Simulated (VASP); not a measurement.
# CaHBr (P4/nmm) in VASP: notebook

One crystal, CaHBr, is run at these levels: PBEsol; tasks: equation of state.

All numbers are computed with VASP 6.6.1; they aren't measurements. Logs are shortened: lines on timing, memory, paths and dates and some standing lists are left out, and cuts for length are marked.

**1. Starting point**

Symmetry: P4/nmm, No. 129, tetragonal system. The conventional cell has a = 3.804 Å, b = 3.804 Å, c = 7.991 Å, α = 90.00°, β = 90.00°, γ = 90.00°. Br (site symmetry 4mm) has 4 Ca at 2.99 Å and 4 H at 3.21 Å as nearest neighbours. Ca (site symmetry 4mm) is surrounded by 4 H at 2.29 Å. Around H (site symmetry -4m2) lie 4 Ca at 2.29 Å.

**2. Equation of state, PBEsol, 18.50 Å³/atom (a relaxed cell with its volume scaled by 0.96)**

INCAR

```
SYSTEM = CaHBr
PREC = Accurate
ENCUT = 520
EDIFF = 1E-6
ISMEAR = 0
SIGMA = 0.02
LREAL = .FALSE.
LASPH = .TRUE.
NELM = 60
ALGO = Normal
ISIF = 2
LWAVE = .FALSE.
LCHARG = .FALSE.
GGA = PS
KPAR = 2
```

KPOINTS

```
regular mesh
0
G
  6 6 4
  0 0 0
```

POSCAR

```
CaHBr                                   
1.0
    3.7523533069      0.0000000000      0.0000000000
    0.0000000000      3.7523533069      0.0000000000
    0.0000000000      0.0000000000      7.8833805942
  Br              Ca              H             
     2     2     2
Direct
     0.5000000000000000    1.0000000000000000    0.3235835608229474
     0.0000000000000000    0.5000000000000000    0.6764164391770526
     0.5000000000000000    0.0000000000000000    0.8399308096056546
     0.0000000000000000    0.5000000000000000    0.1600691903943453
     0.5000000000000000    0.5000000000000000    0.0000000000000000
     1.0000000000000000    0.0000000000000000    0.0000000000000000
```

Potentials or basis: VASP PAW PBE potentials, release 64 (Br, Ca_sv, H).

Started as:

```console
$ cat potpaw_PBE.64/Br/POTCAR potpaw_PBE.64/Ca_sv/POTCAR potpaw_PBE.64/H/POTCAR > POTCAR
$ mpirun -np 2 vasp_std > vasp.out
```

OUTCAR:

```text
SYSTEM = CaHBr
   PREC = Accurate
   ENCUT = 520
   EDIFF = 1E-6
   ISMEAR = 0
   LREAL = .FALSE.
   LASPH = .TRUE.
   NELM = 60
   ISIF = 2
   GGA = PS

 ion  position               nearest neighbor table
   1  0.500  0.000  0.324-   4 2.95   4 2.95   4 2.95   4 2.95
   2  0.000  0.500  0.676-   3 2.95   3 2.95   3 2.95   3 2.95
   3  0.500  0.000  0.840-   2 2.95   2 2.95   2 2.95   2 2.95
   4  0.000  0.500  0.160-   1 2.95   1 2.95   1 2.95   1 2.95
   5  0.500  0.500  0.000-
   6  0.000  0.000  0.000-

  LATTYP: Found a simple tetragonal cell.
 ALAT       =     3.7523533069
 C/A-ratio  =     2.1009163982

  Lattice vectors:

 A1 = (   3.7523533069,   0.0000000000,   0.0000000000)
 A2 = (   0.0000000000,   3.7523533069,   0.0000000000)
 A3 = (   0.0000000000,   0.0000000000,   7.8833805942)

Analysis of symmetry for initial positions (statically):
=====================================================================
 Subroutine PRICEL returns:
 Original cell was already a primitive cell.

 Routine SETGRP: Setting up the symmetry group for a
 simple tetragonal supercell.

 Subroutine GETGRP returns: Found 16 space group operations
 (whereof  8 operations were pure point group operations)
 out of a pool of 16 trial point group operations.

The static configuration has the point symmetry D_2d.
 The point group associated with its full space group is D_4h.

Analysis of symmetry for dynamics (positions and initial velocities):
=====================================================================
 Subroutine PRICEL returns:
 Original cell was already a primitive cell.

 Routine SETGRP: Setting up the symmetry group for a
 simple tetragonal supercell.

 Subroutine GETGRP returns: Found 16 space group operations
 (whereof  8 operations were pure point group operations)
 out of a pool of 16 trial point group operations.

The dynamic configuration has the point symmetry D_2d.
 The point group associated with its full space group is D_4h.

 Subroutine INISYM returns: Found 16 space group operations
 (whereof  8 operations are pure point group operations),
 and found     1 'primitive' translations

----------------------------------------------------------------------------------------

                                     Primitive cell

  volume of cell :     110.9992

  direct lattice vectors                    reciprocal lattice vectors
     3.752353307  0.000000000  0.000000000     0.266499425  0.000000000  0.000000000
     0.000000000  3.752353307  0.000000000     0.000000000  0.266499425  0.000000000
     0.000000000  0.000000000  7.883380594     0.000000000  0.000000000  0.126849134

  length of vectors
     3.752353307  3.752353307  7.883380594     0.266499425  0.266499425  0.126849134

  position of ions in fractional coordinates (direct lattice)
     0.500000000  0.000000000  0.323583561
     0.000000000  0.500000000  0.676416439
     0.500000000  0.000000000  0.839930810
     0.000000000  0.500000000  0.160069190
     0.500000000  0.500000000  0.000000000
     0.000000000  0.000000000  0.000000000

  ion indices of the primitive-cell ions
   primitive index   ion index
                 1           1
                 2           2
                 3           3
                 4           4
                 5           5
                 6           6

----------------------------------------------------------------------------------------

 KPOINTS: regular mesh

Automatic generation of k-mesh.
 Grid dimensions read from file:
 generate k-points for:    6    6    4

 Generating k-lattice:

  Cartesian coordinates                     Fractional coordinates (reciprocal lattice)
     0.044416571  0.000000000  0.000000000     0.166666667  0.000000000  0.000000000
     0.000000000  0.044416571  0.000000000     0.000000000  0.166666667  0.000000000
     0.000000000  0.000000000  0.031712283     0.000000000  0.000000000  0.250000000

  Length of vectors
     0.044416571  0.044416571  0.031712283

  Shift w.r.t. Gamma in fractional coordinates (k-lattice)
     0.000000000  0.000000000  0.000000000

 Subroutine IBZKPT returns following result:
 ===========================================

 Found     30 irreducible k-points:

 Following reciprocal coordinates:
            Coordinates               Weight
  0.000000  0.000000  0.000000      1.000000
  0.166667  0.000000  0.000000      4.000000
  0.333333  0.000000  0.000000      4.000000
  0.500000  0.000000  0.000000      2.000000
  0.166667  0.166667  0.000000      4.000000
  0.333333  0.166667  0.000000      8.000000
[... 16 lines left out ...]
  0.333333  0.000000  0.500000      4.000000
  0.500000  0.000000  0.500000      2.000000
 [... further k-points ...]
   k-points           NKPTS =     30   k-points in BZ     NKDIM =     30   number of bands    NBANDS=     22
   number of dos      NEDOS =    301   number of ions     NIONS =      6
   total plane-waves  NPLWV =  47040
   dimension x,y,z NGX =    28 NGY =   28 NGZ =   60
   dimension x,y,z NGXF=    56 NGYF=   56 NGZF=  120
   ions per type =               2   2   2
   NGX,Y,Z   is equivalent  to a cutoff of  12.41, 12.41, 12.65 a.u.
   NGXF,Y,Z  is equivalent  to a cutoff of  24.81, 24.81, 25.31 a.u.
 SYSTEM =  CaHBr
   PREC   = accura    normal or accurate (medium, high low for compatibility)
   ISTART =      0    job   : 0-new  1-cont  2-samecut
   ICHARG =      2    charge: 1-file 2-atom 10-const
   ISPIN  =      1    spin polarized calculation?
   LNONCOLLINEAR =      F non collinear calculations
   LSORBIT =      F    spin-orbit coupling
   LASPH  =      T    aspherical Exc in radial PAW
   ENCUT  =  520.0 eV  38.22 Ry    6.18 a.u.   6.98  6.98 14.66*2*pi/ulx,y,z
   NELM   =     60;   NELMIN=  2; NELMDL= -5     # of ELM steps
   EDIFF  = 0.1E-05   stopping-criterion for ELM
   LREAL  =      F    real-space projection
   EDIFFG = 0.1E-04   stopping-criterion for IOM
   NSW    =      0    number of steps for IOM
   IBRION =     -1    ionic relax: 0-MD 1-quasi-New 2-CG
   NFREE  =      0    steps in history (QN), initial steepest desc. (CG)
   ISIF   =      2    stress and relaxation
   ISYM   =      2    0-nonsym 1-usesym 2-fastsym
   POTIM  = 0.5000    time-step for ionic-motion
   TEBEG  =    0.0;   TEEND  =   0.0 temperature during run
   PSTRESS=    0.0 pullay stress
   NELECT =      36.0000    total number of electrons
   NUPDOWN=      -1.0000    fix difference up-down
   EMIN   =  10.00;   EMAX   =-10.00  energy-range for DOS
   EFERMI =   0.00;   METHOD = LEGACY
   ISMEAR =     0;   SIGMA  =   0.02  broadening in eV -4-tet -1-fermi 0-gaus
   EFERMI_NEDOS =   21; number of points for ismear=-14 and -15
   IALGO  =     38    algorithm
   IMIX   =      4    mixing-type and parameters
     AMIX     =   0.40;   BMIX     =  1.00
     AMIX_MAG =   1.60;   BMIX_MAG =  1.00
  volume/ion in A,a.u.               =      18.50       124.84
  Fermi-wavevector in a.u.,A,eV,Ry     =   1.124784  2.125533 17.213253  1.265138
  Thomas-Fermi vector in A             =   2.261457
   LORBIT       =      0    0 simple, 1 ext, 2 COOP (PROOUT), +10 PAW based schemes
   GGA     = PS    functional components
   LHFCALC =     F    Hartree Fock is set to
   AEXX    =    0.0000 exact exchange contribution
   IVDW    =     0    specifies the selected vdW correction
   LEPSILON=     F    determine dielectric tensor
   LRPA    =     F    only Hartree local field effects (RPA)
 non-spin polarized calculation
 Gauss-broadening in eV      SIGMA  =   0.02
  energy-cutoff  :      520.00
  volume of cell :      111.00
 maximum number of plane-waves:      3010
 NGX is ok and might be reduce to    28
   NGX = 13   NGY = 13   NGZ = 29

 number of electron      35.9999988 magnetization

 Free energy of the ion-electron system (eV)
  ---------------------------------------------------
  ext. energy  EPLUGINS =         0.00000000
  ---------------------------------------------------
  free energy    TOTEN  =       -22.73708472 eV

  energy without entropy =      -22.73708472  energy(sigma->0) =      -22.73708472

 E-fermi :   1.5482     XC(G=0):  -9.3462

 val. band max:        1.3542107954   @ k =   0.0000   0.0000   0.5000
 cond. band min:       5.1089368349   @ k =   0.0000   0.0000   0.5000
 fundamental gap:      3.7547260395
 Fermi energy:         1.5482462434

 k-point     1 :       0.0000    0.0000    0.0000
  band No.  band energies     occupation
      1     -37.1784      2.00000
      2     -37.1527      2.00000
      3     -18.4278      2.00000
      4     -18.2770      2.00000
      5     -18.2554      2.00000
      6     -18.2554      2.00000
[... 14 lines left out ...]
     21       6.7585      0.00000
     22       6.7585      0.00000

 k-point     2 :       0.1667    0.0000    0.0000
  band No.  band energies     occupation
      1     -37.1741      2.00000
      2     -37.1518      2.00000
      3     -18.4139      2.00000
      4     -18.3343      2.00000
      5     -18.2473      2.00000
      6     -18.2449      2.00000
[... 14 lines left out ...]
     21       6.5089      0.00000
     22       6.5365      0.00000

 k-point     3 :       0.3333    0.0000    0.0000
  band No.  band energies     occupation
      1     -37.1642      2.00000
      2     -37.1514      2.00000
      3     -18.4200      2.00000
      4     -18.4144      2.00000
      5     -18.3054      2.00000
      6     -18.2503      2.00000
[... 14 lines left out ...]
     21       6.3990      0.00000
     22       6.7309      0.00000

 k-point     4 :       0.5000    0.0000    0.0000
  band No.  band energies     occupation
      1     -37.1552      2.00000
      2     -37.1552      2.00000
      3     -18.4532      2.00000
      4     -18.4532      2.00000
      5     -18.2793      2.00000
      6     -18.2793      2.00000
[... 14 lines left out ...]
     21       6.8097      0.00000
     22       6.8097      0.00000

 k-point     5 :       0.1667    0.1667    0.0000
  band No.  band energies     occupation
      1     -37.1701      2.00000
      2     -37.1508      2.00000
      3     -18.4022      2.00000
      4     -18.3332      2.00000
      5     -18.2968      2.00000
      6     -18.2596      2.00000
[... 14 lines left out ...]
     21       6.3705      0.00000
     22       6.6930      0.00000

 k-point     6 :       0.3333    0.1667    0.0000
  band No.  band energies     occupation
      1     -37.1609      2.00000
      2     -37.1497      2.00000
      3     -18.4052      2.00000
      4     -18.4014      2.00000
      5     -18.3032      2.00000
      6     -18.2874      2.00000
[... 14 lines left out ...]
     21       6.5269      0.00000
     22       7.1983      0.00000

 k-point     7 :       0.5000    0.1667    0.0000
  band No.  band energies     occupation
      1     -37.1528      2.00000
      2     -37.1528      2.00000
      3     -18.4374      2.00000
      4     -18.4374      2.00000
      5     -18.2837      2.00000
      6     -18.2837      2.00000
[... 324 lines left out ...]
      6     -18.3031      2.00000
[... 14 lines left out ...]
     21       7.7473      0.00000
     22       7.7473      0.00000

 k-point    21 :       0.0000    0.0000    0.5000
  band No.  band energies     occupation
      1     -37.1783      2.00000
      2     -37.1527      2.00000
      3     -18.4246      2.00000
      4     -18.2808      2.00000
      5     -18.2553      2.00000
      6     -18.2553      2.00000
[... 14 lines left out ...]
     21       6.7500      0.00000
     22       6.7500      0.00000

 k-point    22 :       0.1667    0.0000    0.5000
  band No.  band energies     occupation
      1     -37.1741      2.00000
      2     -37.1518      2.00000
      3     -18.4117      2.00000
      4     -18.3367      2.00000
      5     -18.2472      2.00000
      6     -18.2443      2.00000
[... 14 lines left out ...]
     21       6.3532      0.00000
     22       6.5243      0.00000

 k-point    23 :       0.3333    0.0000    0.5000
  band No.  band energies     occupation
      1     -37.1642      2.00000
      2     -37.1514      2.00000
      3     -18.4219      2.00000
      4     -18.4152      2.00000
      5     -18.3029      2.00000
      6     -18.2503      2.00000
[... 14 lines left out ...]
     21       6.4944      0.00000
     22       7.0783      0.00000

 k-point    24 :       0.5000    0.0000    0.5000
  band No.  band energies     occupation
      1     -37.1552      2.00000
      2     -37.1552      2.00000
      3     -18.4546      2.00000
      4     -18.4546      2.00000
      5     -18.2779      2.00000
      6     -18.2779      2.00000
[... 14 lines left out ...]
     21       6.9614      0.00000
     22       6.9614      0.00000

 [... further k-points ...]

------------------------ aborting loop because EDIFF is reached ----------------------------------------

  FORCE on cell =-STRESS in cart. coord.  units (eV):
  Direction    XX          YY          ZZ          XY          YZ          ZX
  --------------------------------------------------------------------------------------
  -------------------------------------------------------------------------------------
  Total        1.4160867      1.4160867      0.9043052      0.0000000      0.0000000      0.0000000
  in kB       20.4399812     20.4399812     13.0528599      0.0000000      0.0000000      0.0000000
  external PRESSURE =      17.9776075 kB  Pullay stress =       0.0000000 kB

 VOLUME and BASIS-vectors are now :
 -----------------------------------------------------------------------------
  energy-cutoff  :      520.00
  volume of cell :      111.00
      direct lattice vectors                 reciprocal lattice vectors
     3.752353307  0.000000000  0.000000000     0.266499425  0.000000000  0.000000000
     0.000000000  3.752353307  0.000000000     0.000000000  0.266499425  0.000000000
     0.000000000  0.000000000  7.883380594     0.000000000  0.000000000  0.126849134

 POSITION                                       TOTAL-FORCE (eV/Angst)
 -----------------------------------------------------------------------------------
      1.87618      0.00000      2.55093         0.000000      0.000000      0.130186
      0.00000      1.87618      5.33245        -0.000000      0.000000     -0.130186
      1.87618      0.00000      6.62149         0.000000      0.000000     -0.036072
      0.00000      1.87618      1.26189        -0.000000      0.000000      0.036072
      1.87618      1.87618      0.00000        -0.000000      0.000000      0.000000
      0.00000      0.00000      0.00000        -0.000000      0.000000      0.000000
 -----------------------------------------------------------------------------------
    total drift:                                0.000000      0.000000      0.000000

  FREE ENERGIE OF THE ION-ELECTRON SYSTEM (eV)
  ---------------------------------------------------
  free  energy   TOTEN  =       -22.7370847242 eV

  energy  without entropy=      -22.7370847242  energy(sigma->0) =      -22.73708472
```

It took 48 s on 2 MPI ranks of Intel Xeon Platinum 8259CL at 2.50GHz (Skylake/Cascade Lake), shared host; peak memory 0.23 GiB.

What came out:

* Free energy: -22.7371 eV
* Pressure: 1.8 GPa
* Largest force: 0.130 eV/Å
* Band gap on the k mesh: 3.75 eV, direct

Caveat: the PAW data sets were made with another functional, which shifts forces and pressure a little.

**3. Equation of state, PBEsol, 18.89 Å³/atom (a relaxed cell with its volume scaled by 0.98)**

INCAR is that of step 2.

KPOINTS is that of step 2.

Edit POSCAR of step 2 so:

```diff
@@ -2,5 +2,5 @@
 1.0
-    3.7523533069      0.0000000000      0.0000000000
-    0.0000000000      3.7523533069      0.0000000000
-    0.0000000000      0.0000000000      7.8833805942
+    3.7782324234      0.0000000000      0.0000000000
+    0.0000000000      3.7782324234      0.0000000000
+    0.0000000000      0.0000000000      7.9377504543
   Br              Ca              H
```

Potentials or basis: VASP PAW PBE potentials, release 64 (Br, Ca_sv, H).

Started as:

```console
$ cat potpaw_PBE.64/Br/POTCAR potpaw_PBE.64/Ca_sv/POTCAR potpaw_PBE.64/H/POTCAR > POTCAR
$ mpirun -np 2 vasp_std > vasp.out
```

It took 41 s on 2 MPI ranks of Intel Xeon Platinum 8259CL at 2.50GHz (Skylake/Cascade Lake), shared host; peak memory 0.24 GiB.

The run converged. Its results:

```yaml
Free_energy: -22.7568 eV
Pressure: 0.8 GPa
Largest_force: 0.066 eV/Å
Band_gap_on_the_k_mesh: 3.79 eV, direct
```

Caveat: the PAW data sets were made with another functional, which shifts forces and pressure a little.

**4. Equation of state, PBEsol, 19.27 Å³/atom**

INCAR is that of step 3.

KPOINTS is that of step 3.

Edit POSCAR of step 3 so:

```diff
@@ -2,5 +2,5 @@
 1.0
-    3.7782324234      0.0000000000      0.0000000000
-    0.0000000000      3.7782324234      0.0000000000
-    0.0000000000      0.0000000000      7.9377504543
+    3.8037617953      0.0000000000      0.0000000000
+    0.0000000000      3.8037617953      0.0000000000
+    0.0000000000      0.0000000000      7.9913855303
   Br              Ca              H
```

Started as:

```console
$ cat potpaw_PBE.64/Br/POTCAR potpaw_PBE.64/Ca_sv/POTCAR potpaw_PBE.64/H/POTCAR > POTCAR
$ mpirun -np 2 vasp_std > vasp.out
```

Run time: 42 s. Hardware: 2 MPI ranks of Intel Xeon Platinum 8259CL at 2.50GHz (Skylake/Cascade Lake), shared host; peak memory 0.24 GiB.

Results (log left out):

```
Free energy            : -22.7632 eV
Pressure               : 0.0 GPa
Largest force          : 0.006 eV/Å
Band gap on the k mesh : 3.83 eV, direct
```

Caveat: the PAW data sets were made with another functional, which shifts forces and pressure a little.

**5. Equation of state, PBEsol, 19.66 Å³/atom (a relaxed cell with its volume scaled by 1.02)**

INCAR is that of step 4.

KPOINTS is that of step 4.

Edit POSCAR of step 4 so:

```diff
@@ -2,5 +2,5 @@
 1.0
-    3.8037617953      0.0000000000      0.0000000000
-    0.0000000000      3.8037617953      0.0000000000
-    0.0000000000      0.0000000000      7.9913855303
+    3.8289530049      0.0000000000      0.0000000000
+    0.0000000000      3.8289530049      0.0000000000
+    0.0000000000      0.0000000000      8.0443101557
   Br              Ca              H
```

Started as:

```console
$ cat potpaw_PBE.64/Br/POTCAR potpaw_PBE.64/Ca_sv/POTCAR potpaw_PBE.64/H/POTCAR > POTCAR
$ mpirun -np 2 vasp_std > vasp.out
```

It took 43 s on 2 MPI ranks of Intel Xeon Platinum 8259CL at 2.50GHz (Skylake/Cascade Lake), shared host; peak memory 0.24 GiB.

It converged, with:

```yaml
Free_energy: -22.7575 eV
Pressure: -0.8 GPa
Largest_force: 0.049 eV/Å
Band_gap_on_the_k_mesh: 3.86 eV, direct
```

Caveat: the PAW data sets were made with another functional, which shifts forces and pressure a little.

**6. Equation of state, PBEsol, 20.04 Å³/atom (a relaxed cell with its volume scaled by 1.04)**

INCAR is that of step 5.

KPOINTS is that of step 5.

Edit POSCAR of step 5 so:

```diff
@@ -2,5 +2,5 @@
 1.0
-    3.8289530049      0.0000000000      0.0000000000
-    0.0000000000      3.8289530049      0.0000000000
-    0.0000000000      0.0000000000      8.0443101557
+    3.8538170328      0.0000000000      0.0000000000
+    0.0000000000      3.8538170328      0.0000000000
+    0.0000000000      0.0000000000      8.0965473996
   Br              Ca              H
```

Potentials or basis: VASP PAW PBE potentials, release 64 (Br, Ca_sv, H).

Started as:

```console
$ cat potpaw_PBE.64/Br/POTCAR potpaw_PBE.64/Ca_sv/POTCAR potpaw_PBE.64/H/POTCAR > POTCAR
$ mpirun -np 2 vasp_std > vasp.out
```

Run time: 47 s. Hardware: 2 MPI ranks of Intel Xeon Platinum 8259CL at 2.50GHz (Skylake/Cascade Lake), shared host; peak memory 0.26 GiB.

Results (log left out):

| Property | Result |
| --- | --- |
| Free energy | -22.7410 eV |
| Pressure | -1.5 GPa |
| Largest force | 0.101 eV/Å |
| Band gap on the k mesh | 3.88 eV, direct |

Caveat: the PAW data sets were made with another functional, which shifts forces and pressure a little.

(Part 1 of 2 ends here.)
